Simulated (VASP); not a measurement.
# YZn2 (Fd-3m) in VASP: single point with PBEsol

Aim: the single point of YZn2 with PBEsol.

All numbers are computed with VASP 6.6.1; they aren't measurements. Logs are shortened: lines on timing, memory, paths and dates and some standing lists are left out, and cuts for length are marked.

## (1) Starting point

It takes space group Fd-3m (No. 227, cubic). Conventional cell: a = 7.674 Å, b = 7.674 Å, c = 7.674 Å, α = 90.00°, β = 90.00°, γ = 90.00°. Around Y (site symmetry -43m) lie 12 Zn at 3.18 Å and 4 Y at 3.32 Å. Zn (site symmetry -3m) has 6 Zn at 2.71 Å as nearest neighbours.

The cell comes from a database or a generator and needn't be the stable form of this composition.

## (2) Single point, PBEsol

The input, INCAR:

```
ALGO = Normal ; EDIFF = 1E-6
ENCUT = 520 ; GGA = PS
ISIF = 2 ; ISMEAR = 1
LASPH = T ; LCHARG = F
LREAL = F ; LWAVE = F
NBANDS = 44 ; NELM = 80
PREC = Accurate ; SIGMA = 0.1
```

The input, KPOINTS:

```
k-points
0
Gamma
  5 5 5
```

The input, POSCAR:

```
YZn2
1.0
    0.0000000000      3.8369080000      3.8369080000
    3.8369080000      0.0000000000      3.8369080000
    3.8369080000      3.8369080000      0.0000000000
Y Zn
2 4
Direct
    0.0000000000      0.0000000000      0.0000000000
    0.2500000000      0.2500000000      0.2500000000
    0.1250000000      0.6250000000      0.6250000000
    0.6250000000      0.1250000000      0.6250000000
    0.6250000000      0.6250000000      0.1250000000
    0.6250000000      0.6250000000      0.6250000000
```

Potentials or basis: VASP PAW PBE potentials, release 64 (Y_sv, Zn).

The run is started by

```
$ cat potpaw_PBE.64/Y_sv/POTCAR potpaw_PBE.64/Zn/POTCAR > POTCAR
$ mpirun -np 1 vasp_std > vasp.out
```

OUTCAR:

```text
EDIFF = 1E-6
   ENCUT = 520
   GGA = PS
   ISIF = 2
   ISMEAR = 1
   LASPH = T
   LREAL = F
   NELM = 80
   PREC = Accurate

 ion  position               nearest neighbor table
   1  0.000  0.000  0.000-   6 3.18   6 3.18   3 3.18   4 3.18   5 3.18   5 3.18   3 3.18   4 3.18
                             6 3.18   4 3.18   3 3.18   5 3.18   2 3.32   2 3.32   2 3.32   2 3.32
   2  0.250  0.250  0.250-   3 3.18   4 3.18   5 3.18   6 3.18   6 3.18   6 3.18   3 3.18   5 3.18
                             3 3.18   4 3.18   5 3.18   4 3.18   1 3.32   1 3.32   1 3.32   1 3.32
   3  0.125  0.625  0.625-   6 2.71   5 2.71   4 2.71   4 2.71   5 2.71   6 2.71   1 3.18   2 3.18
                             2 3.18   1 3.18   2 3.18   1 3.18
   4  0.625  0.125  0.625-   6 2.71   5 2.71   3 2.71   5 2.71   6 2.71   3 2.71   1 3.18   2 3.18
                             1 3.18   2 3.18   1 3.18   2 3.18
   5  0.625  0.625  0.125-   6 2.71   3 2.71   4 2.71   6 2.71   4 2.71   3 2.71   1 3.18   2 3.18
                             1 3.18   2 3.18   1 3.18   2 3.18
   6  0.625  0.625  0.625-   3 2.71   4 2.71   5 2.71   5 2.71   4 2.71   3 2.71   1 3.18   2 3.18
                             1 3.18   2 3.18   1 3.18   2 3.18

  LATTYP: Found a face centered cubic cell.
 ALAT       =     7.6738160000

  Lattice vectors:

 A1 = (   0.0000000000,   3.8369080000,   3.8369080000)
 A2 = (   3.8369080000,   0.0000000000,   3.8369080000)
 A3 = (   3.8369080000,   3.8369080000,   0.0000000000)

Analysis of symmetry for initial positions (statically):
=====================================================================
 Subroutine PRICEL returns:
 Original cell was already a primitive cell.

 Routine SETGRP: Setting up the symmetry group for a
 face centered cubic supercell.

 Subroutine GETGRP returns: Found 48 space group operations
 (whereof 24 operations were pure point group operations)
 out of a pool of 48 trial point group operations.

The static configuration has the point symmetry T_d .
 The point group associated with its full space group is O_h .

Analysis of symmetry for dynamics (positions and initial velocities):
=====================================================================
 Subroutine PRICEL returns:
 Original cell was already a primitive cell.

 Routine SETGRP: Setting up the symmetry group for a
 face centered cubic supercell.

 Subroutine GETGRP returns: Found 48 space group operations
 (whereof 24 operations were pure point group operations)
 out of a pool of 48 trial point group operations.

The dynamic configuration has the point symmetry T_d .
 The point group associated with its full space group is O_h .

 Subroutine INISYM returns: Found 48 space group operations
 (whereof 24 operations are pure point group operations),
 and found     1 'primitive' translations

----------------------------------------------------------------------------------------

                                     Primitive cell

  volume of cell :     112.9729

  direct lattice vectors                    reciprocal lattice vectors
     0.000000000  3.836908000  3.836908000    -0.130313263  0.130313263  0.130313263
     3.836908000  0.000000000  3.836908000     0.130313263 -0.130313263  0.130313263
     3.836908000  3.836908000  0.000000000     0.130313263  0.130313263 -0.130313263

  length of vectors
     5.426207331  5.426207331  5.426207331     0.225709192  0.225709192  0.225709192

  position of ions in fractional coordinates (direct lattice)
     0.000000000  0.000000000  0.000000000
     0.250000000  0.250000000  0.250000000
     0.125000000  0.625000000  0.625000000
     0.625000000  0.125000000  0.625000000
     0.625000000  0.625000000  0.125000000
     0.625000000  0.625000000  0.625000000

  ion indices of the primitive-cell ions
   primitive index   ion index
                 1           1
                 2           2
                 3           3
                 4           4
                 5           5
                 6           6

----------------------------------------------------------------------------------------

 KPOINTS: k-points

Automatic generation of k-mesh.
 Grid dimensions read from file:
 generate k-points for:    5    5    5

 Generating k-lattice:

  Cartesian coordinates                     Fractional coordinates (reciprocal lattice)
    -0.026062653  0.026062653  0.026062653     0.200000000  0.000000000  0.000000000
     0.026062653 -0.026062653  0.026062653     0.000000000  0.200000000  0.000000000
     0.026062653  0.026062653 -0.026062653     0.000000000  0.000000000  0.200000000

  Length of vectors
     0.045141838  0.045141838  0.045141838

  Shift w.r.t. Gamma in fractional coordinates (k-lattice)
     0.000000000  0.000000000  0.000000000

 Subroutine IBZKPT returns following result:
 ===========================================

 Found     10 irreducible k-points:

 Following reciprocal coordinates:
            Coordinates               Weight
  0.000000  0.000000  0.000000      1.000000
  0.200000  0.000000  0.000000      8.000000
  0.400000  0.000000  0.000000      8.000000
  0.200000  0.200000  0.000000      6.000000
  0.400000  0.200000  0.000000     24.000000
 -0.400000  0.200000  0.000000     24.000000
 -0.200000  0.200000  0.000000     12.000000
  0.400000  0.400000  0.000000      6.000000
 -0.400000  0.400000  0.000000     12.000000
 -0.400000  0.400000  0.200000     24.000000
   k-points           NKPTS =     10   k-points in BZ     NKDIM =     10   number of bands    NBANDS=     44
   number of dos      NEDOS =    301   number of ions     NIONS =      6
   total plane-waves  NPLWV =  64000
   dimension x,y,z NGX =    40 NGY =   40 NGZ =   40
   dimension x,y,z NGXF=    80 NGYF=   80 NGZF=   80
   ions per type =               2   4
   NGX,Y,Z   is equivalent  to a cutoff of  12.26, 12.26, 12.26 a.u.
   NGXF,Y,Z  is equivalent  to a cutoff of  24.51, 24.51, 24.51 a.u.
 SYSTEM =  unknown system
   PREC   = accura    normal or accurate (medium, high low for compatibility)
   ISTART =      0    job   : 0-new  1-cont  2-samecut
   ICHARG =      2    charge: 1-file 2-atom 10-const
   ISPIN  =      1    spin polarized calculation?
   LNONCOLLINEAR =      F non collinear calculations
   LSORBIT =      F    spin-orbit coupling
   LASPH  =      T    aspherical Exc in radial PAW
   ENCUT  =  520.0 eV  38.22 Ry    6.18 a.u.  10.09 10.09 10.09*2*pi/ulx,y,z
   NELM   =     80;   NELMIN=  2; NELMDL= -5     # of ELM steps
   EDIFF  = 0.1E-05   stopping-criterion for ELM
   LREAL  =      F    real-space projection
   EDIFFG = 0.1E-04   stopping-criterion for IOM
   NSW    =      0    number of steps for IOM
   IBRION =     -1    ionic relax: 0-MD 1-quasi-New 2-CG
   NFREE  =      0    steps in history (QN), initial steepest desc. (CG)
   ISIF   =      2    stress and relaxation
   ISYM   =      2    0-nonsym 1-usesym 2-fastsym
   POTIM  = 0.5000    time-step for ionic-motion
   TEBEG  =    0.0;   TEEND  =   0.0 temperature during run
   PSTRESS=    0.0 pullay stress
   NELECT =      70.0000    total number of electrons
   NUPDOWN=      -1.0000    fix difference up-down
   EMIN   =  10.00;   EMAX   =-10.00  energy-range for DOS
   EFERMI =   0.00;   METHOD = LEGACY
   ISMEAR =     1;   SIGMA  =   0.10  broadening in eV -4-tet -1-fermi 0-gaus
   EFERMI_NEDOS =   21; number of points for ismear=-14 and -15
   IALGO  =     38    algorithm
   IMIX   =      4    mixing-type and parameters
     AMIX     =   0.40;   BMIX     =  1.00
     AMIX_MAG =   1.60;   BMIX_MAG =  1.00
  volume/ion in A,a.u.               =      18.83       127.06
  Fermi-wavevector in a.u.,A,eV,Ry     =   1.395670  2.637434 26.502723  1.947895
  Thomas-Fermi vector in A             =   2.519099
   LORBIT       =      0    0 simple, 1 ext, 2 COOP (PROOUT), +10 PAW based schemes
   GGA     = PS    functional components
   LHFCALC =     F    Hartree Fock is set to
   AEXX    =    0.0000 exact exchange contribution
   IVDW    =     0    specifies the selected vdW correction
   LEPSILON=     F    determine dielectric tensor
   LRPA    =     F    only Hartree local field effects (RPA)
 non-spin polarized calculation
 Methfessel and Paxton  Order N= 1 SIGMA  =   0.10
  energy-cutoff  :      520.00
  volume of cell :      112.97
 maximum number of plane-waves:      3071
   NGX = 21   NGY = 21   NGZ = 21

 number of electron      70.0000047 magnetization

 Free energy of the ion-electron system (eV)
  ---------------------------------------------------
  ext. energy  EPLUGINS =         0.00000000
  ---------------------------------------------------
  free energy    TOTEN  =       -22.16072866 eV

  energy without entropy =      -22.16710005  energy(sigma->0) =      -22.16285245

 E-fermi :   3.4000     XC(G=0): -11.1441

 val. band max:        3.3188631354   @ k =  -0.2000   0.2000   0.0000
 cond. band min:       3.4760210865   @ k =  -0.4000   0.4000   0.2000
 fundamental gap:      0.1571579511
 Fermi energy:         3.4000318220

 k-point     1 :       0.0000    0.0000    0.0000
  band No.  band energies     occupation
      1     -39.1871      2.00000
      2     -39.0759      2.00000
      3     -19.3535      2.00000
      4     -19.3535      2.00000
      5     -19.3535      2.00000
      6     -19.0465      2.00000
[... 36 lines left out ...]
     43       7.6949      0.00000
     44       7.6949      0.00000

 k-point     2 :       0.2000    0.0000    0.0000
  band No.  band energies     occupation
      1     -39.1794      2.00000
      2     -39.0837      2.00000
      3     -19.3673      2.00000
      4     -19.3673      2.00000
      5     -19.3553      2.00000
      6     -19.0500      2.00000
[... 36 lines left out ...]
     43       7.4348      0.00000
     44       7.5018      0.00000

 k-point     3 :       0.4000    0.0000    0.0000
  band No.  band energies     occupation
      1     -39.1630      2.00000
      2     -39.1000      2.00000
      3     -19.3873      2.00000
      4     -19.3873      2.00000
      5     -19.3628      2.00000
      6     -19.0506      2.00000
[... 318 lines left out ...]
     43       7.9921      0.00000
     44       8.2832      0.00000

 k-point    10 :      -0.4000    0.4000    0.2000
  band No.  band energies     occupation
      1     -39.1454      2.00000
      2     -39.1177      2.00000
      3     -19.4354      2.00000
      4     -19.4192      2.00000
      5     -19.2554      2.00000
      6     -19.1540      2.00000
[... 36 lines left out ...]
     43       7.9556      0.00000
     44       8.0022      0.00000

------------------------ aborting loop because EDIFF is reached ----------------------------------------

  FORCE on cell =-STRESS in cart. coord.  units (eV):
  Direction    XX          YY          ZZ          XY          YZ          ZX
  --------------------------------------------------------------------------------------
  -------------------------------------------------------------------------------------
  Total       -1.5450604     -1.5450604     -1.5450604      0.0000000      0.0000000     -0.0000000
  in kB      -21.9119929    -21.9119929    -21.9119929      0.0000000      0.0000000     -0.0000000
  external PRESSURE =     -21.9119929 kB  Pullay stress =       0.0000000 kB

 VOLUME and BASIS-vectors are now :
 -----------------------------------------------------------------------------
  energy-cutoff  :      520.00
  volume of cell :      112.97
      direct lattice vectors                 reciprocal lattice vectors
     0.000000000  3.836908000  3.836908000    -0.130313263  0.130313263  0.130313263
     3.836908000  0.000000000  3.836908000     0.130313263 -0.130313263  0.130313263
     3.836908000  3.836908000  0.000000000     0.130313263  0.130313263 -0.130313263

 POSITION                                       TOTAL-FORCE (eV/Angst)
 -----------------------------------------------------------------------------------
      0.00000      0.00000      0.00000        -0.000000     -0.000000     -0.000000
      1.91845      1.91845      1.91845         0.000000      0.000000      0.000000
      4.79614      2.87768      2.87768        -0.000000      0.000000      0.000000
      2.87768      4.79614      2.87768        -0.000000      0.000000      0.000000
      2.87768      2.87768      4.79614        -0.000000      0.000000      0.000000
      4.79614      4.79614      4.79614        -0.000000      0.000000      0.000000
 -----------------------------------------------------------------------------------
    total drift:                                0.000000      0.000000      0.000000

  FREE ENERGIE OF THE ION-ELECTRON SYSTEM (eV)
  ---------------------------------------------------
  free  energy   TOTEN  =       -22.1607286596 eV

  energy  without entropy=      -22.1671000452  energy(sigma->0) =      -22.16285245
```

It took 51 s on 1 thread of Intel Xeon Platinum 8488C (Sapphire Rapids), shared host; peak memory 0.26 GiB.

What came out:

```
Free energy            : -22.1607 eV
Pressure               : -2.2 GPa
Band gap on the k mesh : none (metal or under the smearing width)
```

Caveat: the PAW data sets were made with another functional, which shifts forces and pressure a little.
